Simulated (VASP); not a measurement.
# Lu2C in VASP: single point with LDA

Aim: the single point of Lu2C with LDA.

Program: VASP 6.6.1. These are calculated values, not measurements. Logs are shortened: lines on timing, memory, paths and dates and some standing lists are left out, and cuts for length are marked.

### 1 The cell of the first run

The cell holds a slab with vacuum, 6 atoms: a = 3.495 Å, b = 3.495 Å, c = 20.435 Å, α = 90.00°, β = 90.00°, γ = 120.00°.

### 2 Single point, LDA

The input, INCAR:

```
SYSTEM = Lu2C
PREC     = Accurate       ! precision mode
ENCUT    = 1000           ! plane-wave cutoff, eV
EDIFF    = 1E-6           ! SCF threshold, eV
ISMEAR   = -1             ! smearing method
SIGMA    = 0.1            ! smearing width, eV
LREAL    = .False.        ! projectors in reciprocal space
LASPH    = .True.         ! aspherical terms in the spheres
NELM     = 120            ! most SCF steps
ALGO     = Normal         ! electronic algorithm
ISIF     = 2              ! what is computed and relaxed
LWAVE    = .False.        ! write WAVECAR
LCHARG   = .False.        ! write CHGCAR
LDIPOL   = .True.       
IDIPOL   = 3            
DIPOL    = 0.5 0.5 0.495
GGA      = CA             ! functional
NBANDS   = 63             ! bands
GGA_COMPAT= .False.      
NELMDL   = -8
```

The input, KPOINTS:

```
Automatic mesh
0
Gamma
  6 6 1
  0 0 0
```

The input, POSCAR:

```
Lu2C
1.0
    3.4945024402      0.0000000000      0.0000000000
   -1.7472512201      3.0263278868      0.0000000000
    0.0000000000      0.0000000000     20.4353308464
Lu C
4 2
Direct
    0.0000000000      0.0000000000      0.4207248178
    0.6666666667      0.3333333333      0.2936091441
    0.6666666667      0.3333333333      0.6922113230
    0.3333333333      0.6666666667      0.5693628413
    0.3333333333      0.6666666667      0.3571669810
    0.0000000000      0.0000000000      0.6370744724
```

Potentials or basis: VASP PAW PBE potentials, release 64 (Lu, C_h).

The run is started by

```bash
> cat potpaw_PBE.64/Lu/POTCAR potpaw_PBE.64/C_h/POTCAR > POTCAR
> mpirun -np 1 vasp_std > vasp.out
```

OUTCAR:

```text
SYSTEM = Lu2C
   PREC = Accurate
   ENCUT = 1000
   EDIFF = 1E-6
   ISMEAR = -1
   LREAL = .False.
   LASPH = .True.
   NELM = 120
   ISIF = 2
   GGA = CA
   NELMDL = -8

 ion  position               nearest neighbor table
   1  0.000  0.000  0.421-   5 2.40   5 2.40   5 2.40   2 3.29   2 3.29   2 3.29   4 3.65   4 3.65
                             4 3.65
   2  0.667  0.333  0.294-   5 2.40   5 2.40   5 2.40   1 3.29   1 3.29   1 3.29
   3  0.667  0.333  0.692-   6 2.31   6 2.31   6 2.31   4 3.22   4 3.22   4 3.22
   4  0.333  0.667  0.569-   6 2.45   6 2.45   6 2.45   3 3.22   3 3.22   3 3.22   1 3.65   1 3.65
                             1 3.65
   5  0.333  0.667  0.357-   1 2.40   1 2.40   1 2.40   2 2.40   2 2.40   2 2.40
   6  0.000  0.000  0.637-   3 2.31   3 2.31   3 2.31   4 2.45   4 2.45   4 2.45

  LATTYP: Found a hexagonal cell.
 ALAT       =     3.4945024402
 C/A-ratio  =     5.8478513597

  Lattice vectors:

 A1 = (   3.4945024402,   0.0000000000,   0.0000000000)
 A2 = (  -1.7472512201,   3.0263278868,   0.0000000000)
 A3 = (   0.0000000000,   0.0000000000,  20.4353308464)

Analysis of symmetry for initial positions (statically):
=====================================================================
 Subroutine PRICEL returns:
 Original cell was already a primitive cell.

 Routine SETGRP: Setting up the symmetry group for a
 hexagonal supercell.

 Subroutine GETGRP returns: Found  6 space group operations
 (whereof  6 operations were pure point group operations)
 out of a pool of 24 trial point group operations.

The static configuration has the point symmetry C_3v.

Analysis of symmetry for dynamics (positions and initial velocities):
=====================================================================
 Subroutine PRICEL returns:
 Original cell was already a primitive cell.

 Routine SETGRP: Setting up the symmetry group for a
 hexagonal supercell.

 Subroutine GETGRP returns: Found  6 space group operations
 (whereof  6 operations were pure point group operations)
 out of a pool of 24 trial point group operations.

The dynamic configuration has the point symmetry C_3v.

 Subroutine INISYM returns: Found  6 space group operations
 (whereof  6 operations are pure point group operations),
 and found     1 'primitive' translations

----------------------------------------------------------------------------------------

                                     Primitive cell

  volume of cell :     216.1140

  direct lattice vectors                    reciprocal lattice vectors
     3.494502440  0.000000000  0.000000000     0.286163772  0.165216731  0.000000000
    -1.747251220  3.026327887  0.000000000     0.000000000  0.330433462  0.000000000
     0.000000000  0.000000000 20.435330846     0.000000000  0.000000000  0.048934857

  length of vectors
     3.494502440  3.494502440 20.435330846     0.330433462  0.330433462  0.048934857

  position of ions in fractional coordinates (direct lattice)
     0.000000000  0.000000000  0.420724818
     0.666666667  0.333333333  0.293609144
     0.666666667  0.333333333  0.692211323
     0.333333333  0.666666667  0.569362841
     0.333333333  0.666666667  0.357166981
     0.000000000  0.000000000  0.637074472

  ion indices of the primitive-cell ions
   primitive index   ion index
                 1           1
                 2           2
                 3           3
                 4           4
                 5           5
                 6           6

----------------------------------------------------------------------------------------

 KPOINTS: Automatic mesh

Automatic generation of k-mesh.
 Grid dimensions read from file:
 generate k-points for:    6    6    1

 Generating k-lattice:

  Cartesian coordinates                     Fractional coordinates (reciprocal lattice)
     0.047693962  0.027536122  0.000000000     0.166666667  0.000000000  0.000000000
     0.000000000  0.055072244  0.000000000     0.000000000  0.166666667  0.000000000
     0.000000000  0.000000000  0.048934857     0.000000000  0.000000000  1.000000000

  Length of vectors
     0.055072244  0.055072244  0.048934857

  Shift w.r.t. Gamma in fractional coordinates (k-lattice)
     0.000000000  0.000000000  0.000000000

 Subroutine IBZKPT returns following result:
 ===========================================

 Found      7 irreducible k-points:

 Following reciprocal coordinates:
            Coordinates               Weight
  0.000000  0.000000  0.000000      1.000000
  0.166667  0.000000  0.000000      6.000000
  0.333333  0.000000  0.000000      6.000000
  0.500000  0.000000  0.000000      3.000000
  0.166667  0.166667  0.000000      6.000000
  0.333333  0.166667  0.000000     12.000000
  0.333333  0.333333  0.000000      2.000000
   k-points           NKPTS =      7   k-points in BZ     NKDIM =      7   number of bands    NBANDS=     63
   number of dos      NEDOS =    301   number of ions     NIONS =      6
   total plane-waves  NPLWV = 279936
   dimension x,y,z NGX =    36 NGY =   36 NGZ =  216
   dimension x,y,z NGXF=    72 NGYF=   72 NGZF=  432
   ions per type =               4   2
   NGX,Y,Z   is equivalent  to a cutoff of  17.13, 17.13, 17.57 a.u.
   NGXF,Y,Z  is equivalent  to a cutoff of  34.25, 34.25, 35.14 a.u.
 SYSTEM =  Lu2C
   PREC   = accura    normal or accurate (medium, high low for compatibility)
   ISTART =      0    job   : 0-new  1-cont  2-samecut
   ICHARG =      2    charge: 1-file 2-atom 10-const
   ISPIN  =      1    spin polarized calculation?
   LNONCOLLINEAR =      F non collinear calculations
   LSORBIT =      F    spin-orbit coupling
   LASPH  =      T    aspherical Exc in radial PAW
   ENCUT  = 1000.0 eV  73.50 Ry    8.57 a.u.   9.01  9.01 52.69*2*pi/ulx,y,z
   NELM   =    120;   NELMIN=  2; NELMDL= -8     # of ELM steps
   EDIFF  = 0.1E-05   stopping-criterion for ELM
   LREAL  =      F    real-space projection
   EDIFFG = 0.1E-04   stopping-criterion for IOM
   NSW    =      0    number of steps for IOM
   IBRION =     -1    ionic relax: 0-MD 1-quasi-New 2-CG
   NFREE  =      0    steps in history (QN), initial steepest desc. (CG)
   ISIF   =      2    stress and relaxation
   ISYM   =      2    0-nonsym 1-usesym 2-fastsym
   POTIM  = 0.5000    time-step for ionic-motion
   TEBEG  =    0.0;   TEEND  =   0.0 temperature during run
   PSTRESS=    0.0 pullay stress
   NELECT =     108.0000    total number of electrons
   NUPDOWN=      -1.0000    fix difference up-down
   EMIN   =  10.00;   EMAX   =-10.00  energy-range for DOS
   EFERMI =   0.00;   METHOD = LEGACY
   ISMEAR =    -1;   SIGMA  =   0.10  broadening in eV -4-tet -1-fermi 0-gaus
   EFERMI_NEDOS =   21; number of points for ismear=-14 and -15
   IALGO  =     38    algorithm
   IMIX   =      4    mixing-type and parameters
     AMIX     =   0.40;   BMIX     =  1.00
     AMIX_MAG =   1.60;   BMIX_MAG =  1.00
  volume/ion in A,a.u.               =      36.02       243.07
  Fermi-wavevector in a.u.,A,eV,Ry     =   1.299137  2.455014 22.963341  1.687758
  Thomas-Fermi vector in A             =   2.430421
   LORBIT       =      0    0 simple, 1 ext, 2 COOP (PROOUT), +10 PAW based schemes
   GGA     = CA    functional components
   LHFCALC =     F    Hartree Fock is set to
   AEXX    =    0.0000 exact exchange contribution
   IVDW    =     0    specifies the selected vdW correction
   LEPSILON=     F    determine dielectric tensor
   LRPA    =     F    only Hartree local field effects (RPA)
 non-spin polarized calculation
  energy-cutoff  :     1000.00
  volume of cell :      216.11
 maximum number of plane-waves:     15597
 NGX is ok and might be reduce to    36
   NGX = 17   NGY = 17   NGZ =105

 dipolmoment           0.000000      0.000000      0.044667 electrons x Angstroem

 number of electron     107.9999994 magnetization

 dipolmoment           0.000000      0.000000     -0.010514 electrons x Angstroem

 Free energy of the ion-electron system (eV)
  ---------------------------------------------------
  ext. energy  EPLUGINS =         0.00000000
  ---------------------------------------------------
  free energy    TOTEN  =       -41.93815160 eV

  energy without entropy =      -41.75205942  energy(sigma->0) =      -41.84510551

 E-fermi :  -0.1294     XC(G=0):  -7.2720

 val. band max:       -0.1415953178   @ k =   0.3333   0.1667   0.0000
 cond. band min:      -0.0679327588   @ k =   0.3333   0.0000   0.0000
 fundamental gap:      0.0736625589
 Fermi energy:        -0.1294183095

 k-point     1 :       0.0000    0.0000    0.0000
  band No.  band energies     occupation
      1     -55.7978      2.00000
      2     -55.5846      2.00000
      3     -55.4477      2.00000
      4     -55.2820      2.00000
      5     -26.8692      2.00000
      6     -26.8049      2.00000
[... 55 lines left out ...]
     62       3.1441      0.00000
     63       3.6667      0.00000

 k-point     2 :       0.1667    0.0000    0.0000
  band No.  band energies     occupation
      1     -55.7931      2.00000
      2     -55.5791      2.00000
      3     -55.4437      2.00000
      4     -55.2774      2.00000
      5     -26.8462      2.00000
      6     -26.7813      2.00000
[... 55 lines left out ...]
     62       2.7928      0.00000
     63       3.2282      0.00000

 k-point     3 :       0.3333    0.0000    0.0000
  band No.  band energies     occupation
      1     -55.7837      2.00000
      2     -55.5681      2.00000
      3     -55.4359      2.00000
      4     -55.2684      2.00000
      5     -26.8359      2.00000
      6     -26.7769      2.00000
[... 55 lines left out ...]
     62       3.5872      0.00000
     63       3.9105      0.00000

 k-point     4 :       0.5000    0.0000    0.0000
  band No.  band energies     occupation
      1     -55.7789      2.00000
      2     -55.5625      2.00000
      3     -55.4319      2.00000
      4     -55.2638      2.00000
      5     -26.9148      2.00000
      6     -26.7944      2.00000
[... 55 lines left out ...]
     62       4.0900      0.00000
     63       4.1949      0.00000

 k-point     5 :       0.1667    0.1667    0.0000
  band No.  band energies     occupation
      1     -55.7860      2.00000
      2     -55.5708      2.00000
      3     -55.4378      2.00000
      4     -55.2706      2.00000
      5     -26.8206      2.00000
      6     -26.7541      2.00000
[... 55 lines left out ...]
     62       3.1488      0.00000
     63       3.9280      0.00000

 k-point     6 :       0.3333    0.1667    0.0000
  band No.  band energies     occupation
      1     -55.7789      2.00000
      2     -55.5625      2.00000
      3     -55.4319      2.00000
      4     -55.2638      2.00000
      5     -26.8656      2.00000
      6     -26.7711      2.00000
[... 55 lines left out ...]
     62       3.2439      0.00000
     63       4.1178      0.00000

 k-point     7 :       0.3333    0.3333    0.0000
  band No.  band energies     occupation
      1     -55.7766      2.00000
      2     -55.5598      2.00000
      3     -55.4300      2.00000
      4     -55.2615      2.00000
      5     -26.7996      2.00000
      6     -26.7839      2.00000
[... 55 lines left out ...]
     62       3.5382      0.00000
     63       3.8115      0.00000

------------------------ aborting loop because EDIFF is reached ----------------------------------------

 vacuum level on the upper side and lower side of the slab       (xc-potential included)        -0.665        -0.478

  FORCE on cell =-STRESS in cart. coord.  units (eV):
  Direction    XX          YY          ZZ          XY          YZ          ZX
  --------------------------------------------------------------------------------------
  -------------------------------------------------------------------------------------
  Total       -3.9155053     -3.9155053     -0.5421837     -0.0000000      0.0000000      0.0000000
  in kB      -29.0278850    -29.0278850     -4.0195188     -0.0000000      0.0000000      0.0000000
  external PRESSURE =     -20.6917629 kB  Pullay stress =       0.0000000 kB

 VOLUME and BASIS-vectors are now :
 -----------------------------------------------------------------------------
  energy-cutoff  :     1000.00
  volume of cell :      216.11
      direct lattice vectors                 reciprocal lattice vectors
     3.494502440  0.000000000  0.000000000     0.286163772  0.165216731  0.000000000
    -1.747251220  3.026327887  0.000000000     0.000000000  0.330433462  0.000000000
     0.000000000  0.000000000 20.435330846     0.000000000  0.000000000  0.048934857

 POSITION                                       TOTAL-FORCE (eV/Angst)
 -----------------------------------------------------------------------------------
      0.00000      0.00000      8.59765        -0.000000     -0.000000     -0.215836
      1.74725      1.00878      6.00000        -0.000000      0.000000      0.771558
      1.74725      1.00878     14.14557        -0.000000     -0.000000      0.099548
     -0.00000      2.01755     11.63512         0.000000     -0.000000     -0.060864
     -0.00000      2.01755      7.29883        -0.000000     -0.000000     -0.579440
      0.00000      0.00000     13.01883        -0.000000     -0.000000     -0.014967
 -----------------------------------------------------------------------------------
    total drift:                               -0.000000      0.000000     -0.000918

  FREE ENERGIE OF THE ION-ELECTRON SYSTEM (eV)
  ---------------------------------------------------
  free  energy   TOTEN  =       -41.9381516040 eV

  energy  without entropy=      -41.7520594226  energy(sigma->0) =      -41.84510551

 vacuum level on the upper side and lower side of the slab         3.203         3.394
```

Wall time 21 min (1 thread of AMD EPYC 7R43 (Zen 3), shared host); peak memory 0.47 GiB.

What came out:

```
Free energy            : -41.9382 eV
Largest force          : 0.772 eV/Å
Band gap on the k mesh : zero (bands 54 and 55 overlap by 0.84 eV)
```

Forces on the atoms (eV/Å):
```
Lu   0.000  0.000 -0.216
Lu   0.000  0.000  0.772
Lu   0.000  0.000  0.100
Lu   0.000  0.000 -0.061
C    0.000  0.000 -0.579
C    0.000  0.000 -0.015
```

Levels at points of the mesh, in eV from the Fermi level:
```csv
k point,band 51,band 52,band 53,band 54,band 55,band 56,band 57,band 58
"(0.00, 0.00, 0.00)",-1.74,-1.45,-1.45,-0.85,-0.40,1.46,2.23,2.23
"(0.50, 0.00, 0.00)",-1.57,-1.39,-0.54,-0.46,-0.24,0.70,0.71,1.07
```

Caveat: the PAW data sets were made with another functional, which shifts forces and pressure a little; spin-orbit coupling is left out, which moves the levels of the heavy elements.

The gap in the log of VASP goes by the Fermi energy; the results here count the filled bands.